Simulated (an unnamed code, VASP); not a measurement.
# MnS (Browneite) in two plane-wave programs, part 2 of 2

Aim: how closely do two programs agree when they are given the same cell, functional and k mesh?

VASP 6.6.1 and the unnamed code.

So far: Set-up; VASP: single point, PBE, DFT+U.

## Step 3: unnamed code: single point, PBE, DFT+U

Level of this step: the unnamed code beside VASP: Kohn-Sham DFT, plane waves, PBE, DFT+U (unnamed code).

The unnamed code runs on its default PAW (the set named soft_2) files.

The same cell, functional, mesh and smearing now go to the unnamed code, which takes its cutoff from its data sets.

Contents of input.yaml:

```yaml
crystal:
  lattice:
    - [0.0, 2.8, 2.8]
    - [2.8, 0.0, 2.8]
    - [5.6, 5.6, 0.0]
  atoms:
    - { symbol: Mn, position: [0.0, 0.0, 0.0], spin: 4.5 }
    - { symbol: Mn, position: [0.0, 0.0, 0.5], spin: -4.5 }
    - { symbol: S, position: [0.25, 0.25, 0.125] }
    - { symbol: S, position: [0.25, 0.25, 0.625] }
hamiltonian:
  xc: pbe
  pseudopotentials: { kind: paw }
  hubbard: { sites: [{ species: Mn, l: d, u_eff: 4.0 }] }
magnetization:
  spin_polarized: true
kpoints:
  mp_grid: { grid: [10, 10, 5] }
scf:
  occupations: { method: fermi_dirac, width: 0.02 }
  n_extra_bands: 11
output:
  forces: true
  stress: true
  eigenvalues: true
```

Run with:

```console
dft run input.yaml --threads 2 --pin off --max-ram 4608MiB --backend cpu --events-out ev --progress --plain --runs-dir out
```

Numbers of over 12 decimals in the logs are rounded to 6 here.

What it wrote:

```text
Mn: projections on atomic orbitals take those of the free atom [Ne] 3s2 3p6 3d5 4s2, of charge +0.00 (hamiltonian.pseudopotentials.projection_atoms); the dataset's partial waves leave at most 9.0e-7 of an orbital's norm unspanned inside its sphere
S: projections on atomic orbitals take those of the free atom [Ne] 3s2 3p4, of charge +0.00 (hamiltonian.pseudopotentials.projection_atoms); the dataset's partial waves leave at most 1.6e-7 of an orbital's norm unspanned inside its sphere
scf.n_extra_bands = 11 over 21 filled bands (N_el = 42.0): the run solves 32 bands
Engine: dft, aarch64-unknown-linux-gnu
Pseudopotentials: kind: paw
Pseudopotential: Mn, paw, valence charge 15, recommended cutoff 420 eV (normal), Mn.paw
Pseudopotential: S, paw, valence charge 6, recommended cutoff 420 eV (normal), S.paw
Functional definition: PBE
  parameter kappa = 0.804
  parameter beta = 0.066725
  exchange = pbe_x(kappa = kappa, mu = beta*pi^2/3)
  correlation = pbe_c(beta = beta)
Crystal: 4 atoms, lattice volume = 87.808 Å³
Basis set: ecut = 420 eV, 1731 PW (Γ), exchange–correlation on 54×54×108 points (8 copies of the dense FFT grid, shifted against one another)
Bands: 32, of which v1, the nominal top of the filled ones, is band 21 counted from 1 (20 counted from 0)
Symmetry: 6 space group operations
Space group: R3m (ITA 160), of the structure as read, at distance tolerance 4.4e-5 Å
Magnetic group: BNS 160.68 (UNI 1298), of the structure as read, at distance tolerance 4.4e-5 Å
k-points: 58 of 500 (time reversal used)
Non-local potential: Mn, projectors of the file, l = 0: 3, l = 1: 2, l = 2: 3, l = 3: 1
Non-local potential: S, projectors of the file, l = 0: 2, l = 1: 2, l = 2: 2
PAW form: soft (Blöchl's): semilocal exchange-correlation on the pseudo side does not see the compensation charge
PAW one-centre angular grid: Mn, 590 points (default); XC on 64 Gauss nodes
PAW one-centre angular grid: S, 110 points (default); XC on 64 Gauss nodes
Initial density: superposition of atomic densities (chi_scale 0.1, normalization cell, long waves kept (reshape's long-wave potential 0.00 eV rms))
Starting moments: Σ|m| = 9 μB on 2 of 4 sites
Starting magnetic order: antiferromagnet; a translation exchanges its spin sublattices: spin-degenerate at every k-point
Initial wavefunctions: pseudopotential atomic-orbital guess
Functional: x = pbe(κ = 0.804, μ = 0.219515), c = pbe(β = 0.066725)
SCF iter   1: F=—  HF=-9602.711740 eV  |F-HF|=—  |Δ(HF+E_count)|=         —  Δρ=4.30e-2 (↑4.30e-2 ↓4.30e-2)  dr2=4.63e0  dr2_m=2.95e-1  M=0.000 μB ∫|m|=9.441 μB  β_m=1.00  ethr=3.10e-3  ⟨swp⟩=5.4  Hψ=7439  notcnv=0
preconditioner: auto → Resta (q_TF=auto, 2.413 Å⁻¹)  ε∞=5.3  [insulator: Δε(μ)=1.646 eV  Ē_g=9.781 eV  σ=0.020 eV  W_gap=1.00  n_scr=22 (ndim 8)  ℏωp=20.2 eV  f_vac=0.000  D(μ)=0.00/eV (n_scr^D=0)  ε∞_Penn≈5.3]
spin=Collinear: Resta preconditioning applied to the charge; magnetization (m = ρ↑ − ρ↓) channel mixes plain (no charge-response kernel on spin).
SCF iter   2: F=—  HF=-9602.320908 eV  |F-HF|=—  |Δ(HF+E_count)|=   3.91e-1  Δρ=1.65e-2 (↑1.65e-2 ↓1.65e-2)  dr2=9.31e-1  dr2_m=3.52e-2  M=0.000 μB ∫|m|=9.584 μB  β_m=1.00  ethr=3.10e-3  ⟨swp⟩=3.0  Hψ=4037  notcnv=0  defer=286
SCF iter   3: F=—  HF=-9602.314697 eV  |F-HF|=—  |Δ(HF+E_count)|=   6.21e-3  Δρ=7.46e-3 (↑7.46e-3 ↓7.46e-3)  dr2=2.31e-1  dr2_m=4.21e-3  M=0.000 μB ∫|m|=9.648 μB  β_m=1.00  ethr=2.22e-3  ⟨swp⟩=2.8  Hψ=2814  notcnv=0  defer=283
SCF iter   4: F=—  HF=-9602.382606 eV  |F-HF|=—  |Δ(HF+E_count)|=   6.79e-2  Δρ=3.12e-3 (↑3.12e-3 ↓3.12e-3)  dr2=1.95e-2  dr2_m=1.27e-3  M=0.000 μB ∫|m|=9.688 μB  β_m=1.00  ethr=5.50e-4  ⟨swp⟩=2.3  Hψ=3219  notcnv=0  defer=252
SCF iter   5: F=—  HF=-9602.438885 eV  |F-HF|=—  |Δ(HF+E_count)|=   5.63e-2  Δρ=1.41e-3 (↑1.41e-3 ↓1.41e-3)  dr2=4.41e-3  dr2_m=1.72e-4  M=0.000 μB ∫|m|=9.699 μB  β_m=1.00  ethr=4.64e-5  ⟨swp⟩=2.1  Hψ=2642  notcnv=0  defer=252
SCF iter   6: F=—  HF=-9602.460511 eV  |F-HF|=—  |Δ(HF+E_count)|=   2.16e-2  Δρ=6.43e-4 (↑6.43e-4 ↓6.43e-4)  dr2=6.06e-4  dr2_m=2.70e-5  M=0.000 μB ∫|m|=9.703 μB  β_m=1.00  ethr=1.05e-5  ⟨swp⟩=2.0  Hψ=2662  notcnv=0  defer=252
SCF iter   7: F=—  HF=-9602.471189 eV  |F-HF|=—  |Δ(HF+E_count)|=   1.07e-2  Δρ=2.69e-4 (↑2.69e-4 ↓2.69e-4)  dr2=1.66e-4  dr2_m=1.57e-5  M=0.000 μB ∫|m|=9.705 μB  β_m=0.30  ethr=1.44e-6  ⟨swp⟩=2.0  Hψ=3208  notcnv=0  defer=252
Mixer restart at iter 7: flushing history
spin-set hold released at iteration 7 (site moments contracting): the magnetisation degrees of freedom join the quasi-Newton model from the next iteration; the mixer history was flushed
SCF iter   8: F=—  HF=-9602.476094 eV  |F-HF|=—  |Δ(HF+E_count)|=   4.90e-3  Δρ=1.68e-4 (↑1.68e-4 ↓1.68e-4)  dr2=6.42e-5  dr2_m=2.65e-6  M=0.000 μB ∫|m|=9.704 μB  β_m=0.64  ethr=3.96e-7  ⟨swp⟩=2.0  Hψ=3121  notcnv=0  defer=252
SCF iter   9: F=—  HF=-9602.481053 eV  |F-HF|=—  |Δ(HF+E_count)|=   4.96e-3  Δρ=2.50e-4 (↑2.50e-4 ↓2.50e-4)  dr2=9.72e-5  dr2_m=1.41e-5  M=0.000 μB ∫|m|=9.705 μB  β_m=0.55  ethr=1.53e-7  ⟨swp⟩=2.0  Hψ=3310  notcnv=0  defer=252
SCF iter  10: F=—  HF=-9602.481020 eV  |F-HF|=—  |Δ(HF+E_count)|=   3.27e-5  Δρ=3.53e-5 (↑3.53e-5 ↓3.53e-5)  dr2=2.79e-6  dr2_m=5.53e-7  M=0.000 μB ∫|m|=9.704 μB  β_m=0.77  ethr=1.53e-7  ⟨swp⟩=2.0  Hψ=3144  notcnv=0  defer=252
SCF iter  11: F=—  HF=-9602.481026 eV  |F-HF|=—  |Δ(HF+E_count)|=   6.06e-6  Δρ=1.76e-5 (↑1.76e-5 ↓1.76e-5)  dr2=9.51e-7  dr2_m=6.70e-8  M=0.000 μB ∫|m|=9.704 μB  β_m=0.89  ethr=6.63e-9  ⟨swp⟩=2.0  Hψ=2269  notcnv=0  defer=252
SCF iter  12: F=-9602.481029 eV  HF=-9602.481029 eV  |F-HF|=1.70e-7  |Δ(HF+E_count)|=   2.40e-6  Δρ=3.96e-6 (↑3.96e-6 ↓3.96e-6)  dr2=8.18e-8  dr2_m=5.77e-10  M=0.000 μB ∫|m|=9.704 μB  ethr=2.38e-10  ⟨swp⟩=8.4  Hψ=9255  notcnv=0
SCF 1 converged in 12 iterations: F = -9602.481029 eV  dr2 = 8.18e-8
  greatest PAW one-centre occupation: 1.003 electrons in one spin orbital (limit 2), on the Mn atom at site 1 (counted from 0), in its partial waves of l = 1
SCF converged after 12 iterations
Magnetization: 0.0000 μB (21.0000 up, 21.0000 down)
Absolute magnetization: 9.7048 μB (∫|ρ↑−ρ↓|, with the PAW one-centre terms)
Spin contamination: 4.9542 ħ² per cell (⟨S²⟩ above its minimum at these occupations)
Per-site moments (μB) at R_I (Å): [(4.295491, 1.000259), (-4.295491, 1.000259), (0.022536, 1.000259), (-0.022536, 1.000259)]
Free energy (F): -9602.481029 eV
Harris-Foulkes:  -9602.481029 eV  (|F-HF|=1.70e-7)
Internal energy: -9602.481029 eV  (E = F + TS)
E sigma→0 (E₀):  -9602.481029 eV
Fermi energy:    7.744953 eV
--- Per-component energies (eV) ---
  E_band       = -737.464112
  E_kinetic    = 809.511175
  E_local      = -5586.796279  (includes V_loc(G=0)·N_el)
  E_nonlocal   = 560.338353
  E_hartree    = 2290.002609
  E_xc         = -416.207650
  E_vxc        = -458.487307  (∫ρ·V_xc dr)
  E_hubbard    = 1.268841  (on-site DFT+U / exact-exchange correction)
  E_vhub       = -18.532985  (the Hubbard potential's part of the band-sum identity)
  E_paw        = -3812.403733  (= ΣΔE_a)
  E_vpaw       = -623.497417  (= ΣTr[D̂ρ^β])
  E_aug_tail   = -0.000016  (compensation charges beyond the density's cutoff)
  E_ewald      = -3448.194329
  E_smearing   = -0.000000  (= −TS)
  E_closure    = 0.000000  (closes the sum)
  Σ components = -9602.481029   (vs F -9602.481029, Δ=0.00e0)
--- Forces (eV/Å), atoms counted from 1 ---
  atom   1  Mn    -0.06745550    -0.06745550     0.06745550
  atom   2  Mn    -0.06745550    -0.06745550     0.06745550
  atom   3  S      0.06745744     0.06745744    -0.06745744
  atom   4  S      0.06745744     0.06745744    -0.06745744
  max |Σ_I F_I| component: 3.89e-6 eV/Å
--- Stress (GPa, compression-positive) ---
        3.653821      -0.639136       0.639136
       -0.639136       3.653821       0.639136
        0.639136       0.639136       3.653821
  P = ⅓ Tr σ = 3.6538 GPa (36.538 kbar)
--- Band table (eV; the first three rows and the last of 116) ---
  k-point 0 ↑: bands = [... 17 lower, 4.6741, 5.8750, 6.5869, 6.5869, 8.8601, 10.0589, 10.0589, 10.5140, ... 7 higher]
  k-point 1 ↑: bands = [... 17 lower, 4.6654, 5.5897, 6.5844, 6.5844, 9.2212, 10.0718, 10.0718, 10.5138, ... 7 higher]
  k-point 2 ↑: bands = [... 17 lower, 4.6512, 5.1228, 6.5806, 6.5806, 9.8846, 10.0915, 10.0915, 10.4607, ... 7 higher]
  k-point 57 ↓: bands = [... 17 lower, 3.7507, 4.1988, 4.5158, 5.1762, 9.2731, 9.7931, 10.0712, 10.2581, ... 7 higher]
Occupation matrices written to <dir>
```

Wall time 10 s (2 threads of Arm Neoverse V2, shared host); peak memory 0.54 GiB; 20 s of CPU time.

The run ends at a pressure of 3.65 GPa, with forces up to 0.12 eV/Å.

## Step 4: Side by side

Known differences besides the PAW data sets themselves: U acts on the PAW sphere in VASP and on atomic orbitals in the unnamed code, so only states and trends compare; the data sets hold 42 valence electrons in the unnamed code (default PAW (the set named soft_2) files) and 38 in VASP; the cutoff is 420 eV in the unnamed code and 350 eV in VASP; site moments are counted in spheres of each program's own size. Total energies have different zeros and are not compared.

Both answers:

```tsv
quantity	unnamed code	VASP	difference
pressure (GPa)	3.65	3.44	+0.21
gap on the k mesh (eV)	2.273	2.274	-0.001
moment on Mn1 (μB)	4.29	4.50	-0.21
moment on Mn2 (μB)	-4.29	-4.50	+0.21
```

Forces (eV/Å; atoms numbered as in POSCAR):

```tsv
atom	unnamed code x, y, z	VASP x, y, z
Mn1	-0.067, -0.067, 0.067	-0.069, -0.069, 0.069
Mn2	-0.067, -0.067, 0.067	-0.069, -0.069, 0.069
S3	0.067, 0.067, -0.067	0.069, 0.069, -0.069
S4	0.067, 0.067, -0.067	0.069, 0.069, -0.069
```

The forces differ by 1.8 meV/Å r.m.s., which is 2.6 % of the r.m.s. force of 0.07 eV/Å (both taken over all components).

## Step 5: Summary of results

```json
{
 "difference in moment on Mn1 (single point, PBE, DFT+U)": "-0.21 μB"
}
```

The difference in moment on Mn1 is -0.21 μB (single point, PBE, DFT+U). How closely two codes agree says nothing of how well the functional describes the real material.

[Lines on the potential files, build, host, timing and source positions are cut from VASP's logs without a mark.]

[Logs are printed without paths, hosts, clocks, repeated set-up lines and the standing remarks that a program may print on its own settings, such as how far it seeks lower states.]

[Hosts, paths, dates, database ids (printed as entryN), source tags and the programs' standing remarks are cut or masked in the printed files.]
